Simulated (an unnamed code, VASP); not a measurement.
# Al2O3 (glassy Al2O3) in two plane-wave programs

One calculation is typed for both programs; each brings its own data sets. How far apart do they land? The cell is taken from a series of runs on this material, whose earlier steps may have relaxed, scaled, displaced or heated it; both programs get it as it stands.

Calculated with the unnamed code; plane waves, with VASP 6.6.1 beside it; PBE.

### 1. The starting structure

The cell holds 180 atoms: 72 Al and 108 O. Its edges and angles: a = 12.596 Å, b = 12.596 Å, c = 12.596 Å, α = 90.0°, β = 90.0°, γ = 90.0°. As first built, before any earlier steps moved the atoms or strained the cell (in the runner's words): 180 atoms (72 Al, 108 O) placed at random at 3.05 g/cm^3, melted at 4500 K for 20 ps at fixed volume with the Morse and Coulomb pair potential with partial charges (Pedone, Malavasi, Menziani, Cormack and Segre, J. Phys. Chem. B 110, 11780 (2006)). Quenched from 4500 K to 300 K at 20 K/ps and fixed volume, held 5 ps. The density is a measured one.

### 2. VASP: single point, PBE

A single point takes one fixed geometry, so differences don't come from the geometry; what else differs is listed under the comparison.

Lines of VASP's logs that name or quote its potential files are left out.

INCAR

```
SYSTEM = Al2O3
PREC = Accurate
ENCUT = 600
EDIFF = 1E-06
NELM = 120
ISMEAR = 0
SIGMA = 0.01
LREAL = Auto
ALGO = Normal
GGA = PE
NBANDS = 558
LORBIT = 11
LWAVE = .FALSE.
LCHARG = .FALSE.
ISIF = 2
LASPH = .TRUE.
GGA_COMPAT = .FALSE.
EFERMI = MIDGAP
```

POSCAR

```
Al2O3
1.0
   12.5958000000      0.0000000000      0.0000000000
    0.0000000000     12.5958000000      0.0000000000
    0.0000000000      0.0000000000     12.5958000000
Al O
72 108
Direct
    0.1061600000      0.3476300000      0.8368400000
    0.6279200000      0.6758600000      0.2410400000
    0.8636500000      0.3595900000      0.7573300000
    0.9257100000      0.4151100000      0.9835400000
    0.4728600000      0.6575100000      0.4039900000
    0.2295600000      0.5724400000      0.7757700000
    0.9529900000      0.8020700000      0.6786800000
    0.3188800000      0.5358300000      0.0121600000
    0.5350600000      0.6605700000      0.9557400000
    0.8133100000      0.5314200000      0.3227900000
    0.2301500000      0.1242900000      0.8159400000
    0.3147500000      0.9291800000      0.1256300000
    0.0030700000      0.1467000000      0.7295500000
    0.1448300000      0.9280100000      0.9577400000
    0.4340100000      0.2440300000      0.7926800000
    0.1154800000      0.4113200000      0.4879700000
    0.4495700000      0.0833500000      0.5326200000
    0.5151200000      0.4104600000      0.9714300000
    0.8134400000      0.5830400000      0.6845200000
    0.9301500000      0.0626000000      0.4850400000
    0.6780100000      0.5358400000      0.8480600000
    0.1079100000      0.6275500000      0.4419300000
    0.6759100000      0.1825000000      0.7757800000
    0.7859500000      0.1585400000      0.5949700000
    0.5547500000      0.8697500000      0.0947900000
    0.6008100000      0.3938700000      0.6942600000
    0.1848900000      0.7619200000      0.6342400000
    0.9133700000      0.9455700000      0.8842800000
    0.8909400000      0.7435900000      0.3591100000
    0.4144900000      0.1498400000      0.1885800000
[... 144 atom lines left out ...]
    0.2051600000      0.8865800000      0.3972400000
    0.8770700000      0.7282900000      0.2214900000
    0.4630700000      0.8438500000      0.2028000000
    0.0109500000      0.0930700000      0.1426400000
    0.0076600000      0.9249000000      0.9926700000
    0.0689400000      0.8382400000      0.6046000000
```

KPOINTS

```
Automatic mesh
0
Gamma
1 1 1
0 0 0
```

Potentials, in the order of the species: Al and O (PBE family, release 64).

Run with:

```bash
export OMP_NUM_THREADS=4
mpirun -np 1 vasp_gam
```

Numbers of over 12 decimals in the logs are rounded to 6 here.

Log:

```text
[banner, memory and clock lines left out]
running    1 mpi-ranks, on    1 nodes
[...]
Offloading initialized ...    1 GPUs detected
[...]
LDA part: xc-table for (Slater+PW92), standard interpolation
 POSCAR, INCAR and KPOINTS ok, starting setup
[...]
entering main loop
       N       E                     dE             d eps       ncg     rms          rms(c)
DAV:   1     0.787281304104E+04    0.78728E+04   -0.54679E+05  1132   0.171E+03
DAV:   2    -0.802410197018E+03   -0.86752E+04   -0.83493E+04  1394   0.379E+02
DAV:   3    -0.149935149730E+04   -0.69694E+03   -0.69182E+03  1320   0.112E+02
DAV:   4    -0.151240985841E+04   -0.13058E+02   -0.13006E+02  1296   0.168E+01
[...]
DAV:  18    -0.132209012209E+04    0.88295E-06   -0.12387E-05  1312   0.663E-03    0.948E-03
DAV:  19    -0.132209012147E+04    0.62147E-06   -0.10640E-05  1296   0.644E-03    0.640E-03
DAV:  20    -0.132209012147E+04   -0.12369E-09   -0.34837E-06  1024   0.353E-03
   1 F= -.13220901E+04 E0= -.13220901E+04  d E =0.000000E+00
```

From OUTCAR (step 2):

```text
  FREE ENERGIE OF THE ION-ELECTRON SYSTEM (eV)
  ---------------------------------------------------
  free  energy   TOTEN  =     -1322.0901214699 eV

  energy  without entropy=    -1322.0901214699  energy(sigma->0) =    -1322.09012147
```

The run ends at a pressure of 0.31 GPa, with forces up to 1.3 eV/Å.

### 3. The unnamed code: single point, PBE

The unnamed code runs on its PAW soft_1 files.

The same cell, functional and mesh now go to the unnamed code, which takes its cutoff from its data sets.

input.yaml

```yaml
crystal:
  lattice:
    - [12.5958, 0.0, 0.0]
    - [0.0, 12.5958, 0.0]
    - [0.0, 0.0, 12.5958]
  atoms:
    - { symbol: Al, position: [0.10616, 0.34763, 0.83684] }
    - { symbol: Al, position: [0.62792, 0.67586, 0.24104] }
    - { symbol: Al, position: [0.86365, 0.35959, 0.75733] }
    - { symbol: Al, position: [0.92571, 0.41511, 0.98354] }
    - { symbol: Al, position: [0.47286, 0.65751, 0.40399] }
    - { symbol: Al, position: [0.22956, 0.57244, 0.77577] }
    - { symbol: Al, position: [0.95299, 0.80207, 0.67868] }
    - { symbol: Al, position: [0.31888, 0.53583, 0.01216] }
    - { symbol: Al, position: [0.53506, 0.66057, 0.95574] }
    - { symbol: Al, position: [0.81331, 0.53142, 0.32279] }
    - { symbol: Al, position: [0.23015, 0.12429, 0.81594] }
    - { symbol: Al, position: [0.31475, 0.92918, 0.12563] }
    - { symbol: Al, position: [0.00307, 0.1467, 0.72955] }
    - { symbol: Al, position: [0.14483, 0.92801, 0.95774] }
    - { symbol: Al, position: [0.43401, 0.24403, 0.79268] }
    - { symbol: Al, position: [0.11548, 0.41132, 0.48797] }
    - { symbol: Al, position: [0.44957, 0.08335, 0.53262] }
    - { symbol: Al, position: [0.51512, 0.41046, 0.97143] }
    - { symbol: Al, position: [0.81344, 0.58304, 0.68452] }
    - { symbol: Al, position: [0.93015, 0.0626, 0.48504] }
    - { symbol: Al, position: [0.67801, 0.53584, 0.84806] }
    - { symbol: Al, position: [0.10791, 0.62755, 0.44193] }
    - { symbol: Al, position: [0.67591, 0.1825, 0.77578] }
    - { symbol: Al, position: [0.78595, 0.15854, 0.59497] }
    - { symbol: Al, position: [0.55475, 0.86975, 0.09479] }
    - { symbol: Al, position: [0.60081, 0.39387, 0.69426] }
    - { symbol: Al, position: [0.18489, 0.76192, 0.63424] }
    - { symbol: Al, position: [0.91337, 0.94557, 0.88428] }
    - { symbol: Al, position: [0.89094, 0.74359, 0.35911] }
    - { symbol: Al, position: [0.41449, 0.14984, 0.18858] }
[... 144 atom lines left out ...]
    - { symbol: O, position: [0.20516, 0.88658, 0.39724] }
    - { symbol: O, position: [0.87707, 0.72829, 0.22149] }
    - { symbol: O, position: [0.46307, 0.84385, 0.2028] }
    - { symbol: O, position: [0.01095, 0.09307, 0.14264] }
    - { symbol: O, position: [0.00766, 0.9249, 0.99267] }
    - { symbol: O, position: [0.06894, 0.83824, 0.6046] }
kpoints:
  mp_grid: { grid: [1, 1, 1] }
hamiltonian:
  xc: pbe
  pseudopotentials: { kind: paw, paw: { folder: soft_1 } }
scf:
  occupations: { method: fixed }
output:
  forces: true
  stress: true
  populations: intrinsic
  dos:
    method: { smearing: { sigma: 0.1 } }
    de: 0.1
    projected: { site_lists: { Al: [Al], O: [O] } }
  eigenvalues: true
```

Run with:

```bash
dft run input.yaml --threads 4 --pin off --max-ram 15872MiB --backend cpu --events-out ev --progress --plain --runs-dir out
```

Log:

```text
Engine: dft, aarch64-unknown-linux-gnu
Pseudopotentials: kind: paw
Pseudopotential: Al, paw, valence charge 3, recommended cutoff 420 eV (normal), soft_1/Al.paw
Pseudopotential: O, paw, valence charge 6, recommended cutoff 420 eV (normal), soft_1/O.paw
Functional definition: PBE
  parameter kappa = 0.804
  parameter beta = 0.066725
  exchange = pbe_x(kappa = kappa, mu = beta*pi^2/3)
  correlation = pbe_c(beta = beta)
Crystal: 180 atoms, lattice volume = 1998.376 Å³
Basis set: ecut = 420 eV, 39127 PW (Γ), exchange–correlation on 180×180×180 points (8 copies of the dense FFT grid, shifted against one another)
Bands: 612, of which v1, the nominal top of the filled ones, is band 432 counted from 1 (431 counted from 0)
Symmetry: 1 space group operations
Space group: P1 (ITA 1), of the structure as read, at distance tolerance 1.3e-4 Å
k-points: 1
Non-local potential: Al, projectors of the file, l = 0: 2, l = 1: 2, l = 2: 1
Non-local potential: O, projectors of the file, l = 0: 2, l = 1: 2, l = 2: 1
PAW form: soft (Blöchl's): semilocal exchange-correlation on the pseudo side does not see the compensation charge
PAW one-centre angular grid: Al, 110 points (default); XC on 64 Gauss nodes
PAW one-centre angular grid: O, 110 points (default); XC on 64 Gauss nodes
Initial density: superposition of atomic densities (chi_scale 0.1, normalization cell, long waves kept (reshape's long-wave potential 0.08 eV rms))
Initial wavefunctions: pseudopotential atomic-orbital guess
Functional: x = pbe(κ = 0.804, μ = 0.219515), c = pbe(β = 0.066725)
SCF iter   1: F=—  HF=-100320.967670 eV  |F-HF|=—  |Δ(HF+E_count)|=         —  Δρ=1.28e-1  dr2=3.38e2  ethr=3.10e-3  ⟨swp⟩=5.0  Hψ=2096  notcnv=0  defer=175
preconditioner: auto → Resta (q_TF=auto, 2.372 Å⁻¹)  ε∞=3.1  [insulator: Δε(μ)=5.099 eV  Ē_g=16.812 eV  n_scr=460 (ndim 8)  ℏωp=24.4 eV  f_vac=0.004  ε∞_Penn≈3.1]
SCF iter   2: F=—  HF=-100232.209237 eV  |F-HF|=—  |Δ(HF+E_count)|=    8.88e1  Δρ=4.57e-2  dr2=2.11e1  ethr=3.10e-3  ⟨swp⟩=3.0  Hψ=1159  notcnv=0  defer=175
SCF iter   3: F=—  HF=-100229.252689 eV  |F-HF|=—  |Δ(HF+E_count)|=    2.96e0  Δρ=2.28e-2  dr2=7.14e0  ethr=2.44e-3  ⟨swp⟩=2.0  Hψ=707  notcnv=0  defer=176
SCF iter   4: F=—  HF=-100229.072238 eV  |F-HF|=—  |Δ(HF+E_count)|=   1.80e-1  Δρ=5.07e-3  dr2=3.97e-1  ethr=8.27e-4  ⟨swp⟩=3.0  Hψ=772  notcnv=0  defer=177
SCF iter   5: F=—  HF=-100229.040860 eV  |F-HF|=—  |Δ(HF+E_count)|=   3.14e-2  Δρ=1.58e-3  dr2=4.32e-2  ethr=4.59e-5  ⟨swp⟩=2.0  Hψ=1041  notcnv=0  defer=178
SCF iter   6: F=—  HF=-100229.085079 eV  |F-HF|=—  |Δ(HF+E_count)|=   4.42e-2  Δρ=5.32e-4  dr2=5.42e-3  ethr=5.00e-6  ⟨swp⟩=3.0  Hψ=780  notcnv=0  defer=178
SCF iter   7: F=—  HF=-100229.089928 eV  |F-HF|=—  |Δ(HF+E_count)|=   4.85e-3  Δρ=3.34e-4  dr2=1.74e-3  ethr=6.27e-7  ⟨swp⟩=2.0  Hψ=873  notcnv=0  defer=178
SCF iter   8: F=—  HF=-100229.090060 eV  |F-HF|=—  |Δ(HF+E_count)|=   1.33e-4  Δρ=6.25e-5  dr2=7.32e-5  ethr=2.01e-7  ⟨swp⟩=2.0  Hψ=862  notcnv=0  defer=178
SCF iter   9: F=—  HF=-100229.090339 eV  |F-HF|=—  |Δ(HF+E_count)|=   2.78e-4  Δρ=3.80e-5  dr2=2.19e-5  ethr=8.47e-9  ⟨swp⟩=2.0  Hψ=871  notcnv=0  defer=173
SCF iter  10: F=—  HF=-100229.090341 eV  |F-HF|=—  |Δ(HF+E_count)|=   2.00e-6  Δρ=1.19e-5  dr2=2.55e-6  ethr=2.54e-9  ⟨swp⟩=2.0  Hψ=952  notcnv=0  defer=174
SCF iter  11: F=—  HF=-100229.090342 eV  |F-HF|=—  |Δ(HF+E_count)|=   1.62e-6  Δρ=3.10e-6  dr2=2.50e-7  ethr=2.95e-10  ⟨swp⟩=2.0  Hψ=774  notcnv=0  defer=174
SCF iter  12: F=—  HF=-100229.090343 eV  |F-HF|=—  |Δ(HF+E_count)|=   4.17e-7  Δρ=2.93e-6  dr2=1.30e-7  ethr=1.16e-11  ⟨swp⟩=19.0  Hψ=4080  notcnv=0
SCF iter  13: F=-100229.090343 eV  HF=-100229.090343 eV  |F-HF|=2.33e-9  |Δ(HF+E_count)|=   1.58e-8  Δρ=6.27e-7  dr2=6.46e-9  ethr=1.16e-11  ⟨swp⟩=5.0  Hψ=1708  notcnv=0
SCF 1 converged in 13 iterations: F = -100229.090343 eV  dr2 = 6.46e-9
  greatest PAW one-centre occupation: 0.863 electrons in one spin orbital (limit 2), on the O atom at site 170 (counted from 0), in its partial waves of l = 0
SCF converged after 13 iterations
Free energy (F): -100229.090343 eV
Harris-Foulkes:  -100229.090343 eV  (|F-HF|=2.33e-9)
Internal energy: -100229.090343 eV  (E = F + TS)
E sigma→0 (E₀):  -100229.090343 eV
Fermi energy:    5.776471 eV
--- Per-component energies (eV) ---
  E_band       = -1453.894509
  E_kinetic    = 20301.876973
  E_local      = -46597.531473  (includes V_loc(G=0)·N_el)
  E_nonlocal   = 6349.544741
  E_hartree    = 17817.722602
  E_xc         = -10569.027012
  E_vxc        = -12127.946668  (∫ρ·V_xc dr)
  E_paw        = -51441.371406  (= ΣΔE_a)
  E_vpaw       = -5015.370303  (= ΣTr[D̂ρ^β])
  E_aug_tail   = 0.084840  (compensation charges beyond the density's cutoff)
  E_ewald      = -36090.389607
  E_smearing   = -0.000000  (= −TS)
  E_closure    = 0.000000  (closes the sum)
  Σ components = -100229.090343   (vs F -100229.090343, Δ=0.00e0)
[...]
--- intrinsic populations: 180 sites ---
  site symbol       q [e]
     0     Al      1.6204
     1     Al      1.6506
     2     Al      1.6636
     3     Al      1.6438
     4     Al      1.7069
     5     Al      1.6922
     6     Al      1.6514
     7     Al      1.6642
     8     Al      1.6895
     9     Al      1.6378
    10     Al      1.6482
    11     Al      1.6896
    12     Al      1.6454
    13     Al      1.6547
    14     Al      1.6595
    15     Al      1.6768
    16     Al      1.6629
    17     Al      1.6634
    18     Al      1.6679
    19     Al      1.6343
    20     Al      1.7179
    21     Al      1.6537
    22     Al      1.6332
    23     Al      1.6640
[...]
172      O      6.8876
   173      O      6.8558
   174      O      6.8649
   175      O      6.9015
   176      O      6.8511
   177      O      6.9002
   178      O      6.9040
   179      O      6.9017
  spilling = -0.000000 (of n_electrons = 864.000000)
```

The job ended after 73 s (4 threads of Arm Neoverse V1, shared host; peak memory 3.1 GiB).

### 4. Differences

Known differences besides the potentials themselves: fixed occupations in the unnamed code, narrow Gaussian smearing in VASP; the cutoff is 420 eV in the unnamed code and 600 eV in VASP (PREC = Accurate, projectors in real space). Total energies have different zeros and are not compared.

Both answers:

| quantity | unnamed code | VASP | difference |
| --- | --- | --- | --- |
| pressure (GPa) | 0.62 | 0.31 | +0.31 |
| gap on the k mesh (eV) | 2.771 | 2.757 | +0.013 |

Forces on 9 of the 180 atoms, those with the largest forces and the largest differences (eV/Å; atoms numbered as in POSCAR):

| atom | unnamed code x, y, z | VASP x, y, z |
| --- | --- | --- |
| Al7 | -1.006, 0.894, 0.129 | -0.987, 0.899, 0.118 |
| Al15 | -0.670, 0.345, -0.589 | -0.662, 0.334, -0.579 |
| Al17 | -0.593, 0.403, 0.322 | -0.582, 0.391, 0.338 |
| Al34 | 0.781, -0.069, 0.201 | 0.761, -0.071, 0.220 |
| Al37 | 0.077, -0.612, 0.655 | 0.071, -0.599, 0.653 |
| Al51 | -0.119, -0.075, 0.104 | -0.097, -0.070, 0.091 |
| Al57 | 0.033, -0.072, -0.052 | 0.012, -0.057, -0.049 |
| Al70 | 1.207, -0.348, 0.001 | 1.196, -0.336, 0.001 |
| O168 | 0.200, -0.258, 0.574 | 0.196, -0.258, 0.578 |

The forces differ by 7.5 meV/Å r.m.s., which is 4.7 % of the r.m.s. force of 0.158 eV/Å (both taken over all components). A gap on the mesh is an upper bound, since the band edges may lie between its points.

### 5. What came out

```json
{
 "r.m.s. force difference (single point, PBE)": "7.5 meV/Å"
}
```

In words: The r.m.s. force difference is 7.5 meV/Å (single point, PBE), within the 12 meV/Å picked in this series as the mark of a large difference. How closely two codes agree says nothing of how well the functional describes the real material.

[Lines on the potential files, build, host, timing and source positions are cut from VASP's logs without a mark.]

[Logs are printed without paths, hosts, clocks, repeated set-up lines and the standing remarks that a program may print on its own settings, such as how far it seeks lower states.]

[Hosts, paths, dates, database ids (printed as entryN), source tags and the programs' standing remarks are cut or masked in the printed files.]

[VASP runs that did not converge can be left out without a line of their own.]
